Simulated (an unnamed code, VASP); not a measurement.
# SiC (Moissanite 3C): VASP beside the unnamed code, part 2 of 2

Aim: how closely do two programs agree when they are given the same cell, functional and k mesh? The structure shown is the start of the unnamed-code relaxation below; VASP solves that cell, so the two are compared at the walk's first step.

VASP 6.6.1 and the unnamed code.

So far. Step 3 (VASP: single point, PBE, start cell, pair 1): The run ends at a pressure of 3.80 GPa, with forces up to 0.089 eV/Å.

**6. VASP: single point, PBE, start cell, pair 2 (continued)**

Level of this step: PBE; plane waves and PAW (C, Si) (VASP).

Numbers of over 12 decimals in the logs are rounded to 6 here.

Parts of OUTCAR (step 6):

```text
  Total        0.9764973      0.9764973      0.1713562      1.0047630      0.0000000      0.0000000
  in kB       76.3554734     76.3554734     13.3988928     78.5656612      0.0000000      0.0000000
  external PRESSURE =      55.3699465 kB  Pullay stress =       0.0000000 kB

 POSITION                                       TOTAL-FORCE (eV/Angst)
 -----------------------------------------------------------------------------------
      3.18624      3.18624      3.30345         0.000000      0.000000     -0.096504
      2.12416      2.12416      0.00411        -0.000000     -0.000000      0.096504
 -----------------------------------------------------------------------------------
    total drift:                                0.000161      0.000161      0.000074

  FREE ENERGIE OF THE ION-ELECTRON SYSTEM (eV)
  ---------------------------------------------------
  free  energy   TOTEN  =       -15.0321596300 eV

  energy  without entropy=      -15.0321596300  energy(sigma->0) =      -15.03215963

[... 1 part as in an earlier step ...]

[... 2 further parts left out ...]
[key lines of the parts left out:]
E-fermi :   8.9563
```

The run ends at a pressure of 5.54 GPa, with forces up to 0.097 eV/Å.

**7. Differences**

Forces (eV/Å; atoms numbered as in POSCAR):

```
atom       unnamed x, y, z          VASP x, y, z
  C1  0.000, 0.000, -0.097  0.000, 0.000, -0.097
 Si2   0.000, 0.000, 0.097   0.000, 0.000, 0.097
```

The forces differ by 0.3 meV/Å r.m.s., which is 0.6 % of the r.m.s. force of 0.056 eV/Å (both taken over all components).

**8. The unnamed code: relaxation, PBE**

The two programs are compared at the cell with which this relaxation starts, whose forces are those of its first step. The cell compared in this pair holds 20.34 Å³, against 20.49 Å³ for the pair before.

The structure compared here is the start of the unnamed-code relaxation; VASP solves that cell, so the two are compared at the walk's first step.

Input file input.yaml:

```yaml
crystal:
  lattice:
    - [-0.0418755401, 2.1441376606, 2.2124965604]
    - [2.1441376606, -0.0418755401, 2.2124965604]
    - [2.1022621204, 2.1022621204, 0.0]
  atoms:
    - { symbol: C, position: [0.7485648807, 0.7485648807, 0.7514351193] }
    - { symbol: Si, position: [0.0014351193, 0.0014351193, -0.0014351193] }
  conventional_axes: [[0, 0, 1], [1, -1, 0], [1, 1, -1]]
kpoints:
  mp_grid: { grid: [12, 12, 12] }
hamiltonian:
  xc: pbe
  pseudopotentials: { kind: paw, paw: { folder: soft_1 } }
scf:
  occupations: { method: gaussian, width: 0.02 }
output:
  forces: true
  stress: true
  eigenvalues: true
relax:
  adjacent_minimum: "off"
  f_tol: 0.001
  max_steps: 60
  cell: { stress_tol: 0.01, fix: [a, angles] }
```

Run with:

```sh
$ dft run input.yaml --threads 4 --pin off --max-ram 10240MiB --backend cpu --events-out ev --progress --plain --runs-dir out
```

Log:

```text
[...]
Crystal: 2 atoms, lattice volume = 20.335 Å³
Basis set: ecut = 420 eV, 395 PW (Γ), exchange–correlation on 48×48×40 points (8 copies of the dense FFT grid, shifted against one another)
Bands: 8, of which v1, the nominal top of the filled ones, is band 4 counted from 1 (3 counted from 0)
Symmetry: 4 space group operations
[...]
k-points: 280 of 1728 (time reversal used)
[...]
--- Band table (eV; the first three rows and the last of 280) ---
[...]
--- Relaxed structure (6 steps of the walk, 6 accepted, 2 SCFs on fresh bases) ---
[...]
cell:  # Å, volume = 20.3914 Å³
    - [-0.041234, 2.143496, 2.219894]
    - [2.143496, -0.041234, 2.219894]
    - [2.1022621204, 2.1022621204, -4.750888746473181e-11]
  atoms:
    - { symbol: C, position: [0.748038, 0.748038, 0.751962] }
    - { symbol: Si, position: [0.00196211, 0.00196211, -0.00196211] }
[key lines of the parts left out:]
SCF converged after 6 iterations
Free energy (F): -887.111752 eV
Fermi energy:    10.448874 eV
P = ⅓ Tr σ = 6.6904 GPa (66.904 kbar)
```

Elapsed: 10 s, on 4 threads of Arm Neoverse V2, shared host; peak memory 0.37 GiB.

**9. VASP: single point, PBE, start cell, pair 3**

The same cell, functional, mesh and smearing now go to VASP, with its own data sets.

Input file INCAR:

```
SYSTEM = SiC
PREC = Accurate
ENCUT = 520
EDIFF = 1E-06
NELM = 120
ISMEAR = 0
SIGMA = 0.02
LREAL = .FALSE.
ALGO = Normal
GGA = PE
NBANDS = 10
LORBIT = 11
LWAVE = .FALSE.
LCHARG = .FALSE.
ISIF = 2
LASPH = .TRUE.
GGA_COMPAT = .FALSE.
EFERMI = MIDGAP
KPAR = 2
```

Input file POSCAR:

```
SiC
1.0
   -0.0418760000      2.1441380000      2.2124970000
    2.1441380000     -0.0418760000      2.2124970000
    2.1022620000      2.1022620000      0.0000000000
C Si
1 1
Direct
    0.7485646308      0.7485646308      0.7514353692
    0.0014350302      0.0014350302      0.9985649698
```

Input file KPOINTS:

```
Automatic mesh
0
Gamma
12 12 12
0 0 0
```

PAW data sets: C and Si (PBE family, release 64).

Run with:

```sh
$ mpirun -np 2 vasp_std
```

Log:

```text
[... set-up lines as in an earlier step ...]
 entering main loop
       N       E                     dE             d eps       ncg     rms          rms(c)
DAV:   1     0.357555468885E+01    0.35756E+01   -0.40060E+03  5894   0.673E+02
DAV:   2    -0.163021126475E+02   -0.19878E+02   -0.18967E+02  7206   0.112E+02
DAV:   3    -0.169155332374E+02   -0.61342E+00   -0.61227E+00  6642   0.172E+01
DAV:   4    -0.169180111397E+02   -0.24779E-02   -0.24777E-02  6470   0.135E+00
[...]
DAV:  10    -0.150091268566E+02   -0.10035E-03   -0.20474E-04  6194   0.975E-02    0.265E-02
DAV:  11    -0.150091307657E+02   -0.39091E-05   -0.33142E-05  6466   0.342E-02    0.694E-03
DAV:  12    -0.150091309499E+02   -0.18423E-06   -0.14030E-06  3310   0.843E-03
   1 F= -.15009131E+02 E0= -.15009131E+02  d E =0.000000E+00
```

Hardware: 2 MPI ranks of AMD EPYC 7R43 (Zen 3), shared host.

Parts of OUTCAR (step 9):

```text
  Total        1.3142316      1.3142316      0.1740026      1.3476777      0.0000000      0.0000000
  in kB      103.5452128    103.5452128     13.7092556    106.1803528      0.0000000      0.0000000
  external PRESSURE =      73.5998937 kB  Pullay stress =       0.0000000 kB

 POSITION                                       TOTAL-FORCE (eV/Angst)
 -----------------------------------------------------------------------------------
      3.15339      3.15339      3.31239         0.000000      0.000000     -0.104384
      2.10226      2.10226      0.00635        -0.000000     -0.000000      0.104384
 -----------------------------------------------------------------------------------
    total drift:                                0.000000      0.000000      0.000168

  FREE ENERGIE OF THE ION-ELECTRON SYSTEM (eV)
  ---------------------------------------------------
  free  energy   TOTEN  =       -15.0091309499 eV

  energy  without entropy=      -15.0091309499  energy(sigma->0) =      -15.00913095

[... 1 part as in an earlier step ...]

[... 2 further parts left out ...]
[key lines of the parts left out:]
E-fermi :   9.0711
```

The run ends at a pressure of 7.36 GPa, with forces up to 0.10 eV/Å.

**10. Comparison**

Forces (eV/Å; atoms numbered as in POSCAR):

```
atom       unnamed x, y, z          VASP x, y, z
  C1  0.000, 0.000, -0.105  0.000, 0.000, -0.104
 Si2   0.000, 0.000, 0.105   0.000, 0.000, 0.104
```

The forces differ by 0.4 meV/Å r.m.s., which is 0.7 % of the r.m.s. force of 0.060 eV/Å (both taken over all components).

**11. Outcome**

| Item | Value |
| --- | --- |
| r.m.s. force difference (single point, PBE, start cell, pair 1) | 0.24 meV/Å |
| r.m.s. force difference (single point, PBE, start cell, pair 2) | 0.33 meV/Å |
| r.m.s. force difference (single point, PBE, start cell, pair 3) | 0.41 meV/Å |

The r.m.s. force difference is 0.41 meV/Å (single point, PBE, start cell, pair 3), within the 12 meV/Å picked in this series as the mark of a large difference. 13 further pairs of this series are not shown here. Such differences can come from data sets, numerical settings and the points named under the comparisons, not from the functional's error against experiment.

[Lines on the potential files, build, host, timing and source positions are cut from VASP's logs without a mark.]

[Logs are printed without paths, hosts, clocks, repeated set-up lines and the standing remarks that a program may print on its own settings, such as how far it seeks lower states.]

[Hosts, paths, dates, database ids (printed as entryN), source tags and the programs' standing remarks are cut or masked in the printed files.]

[VASP runs that did not converge can be left out without a line of their own.]
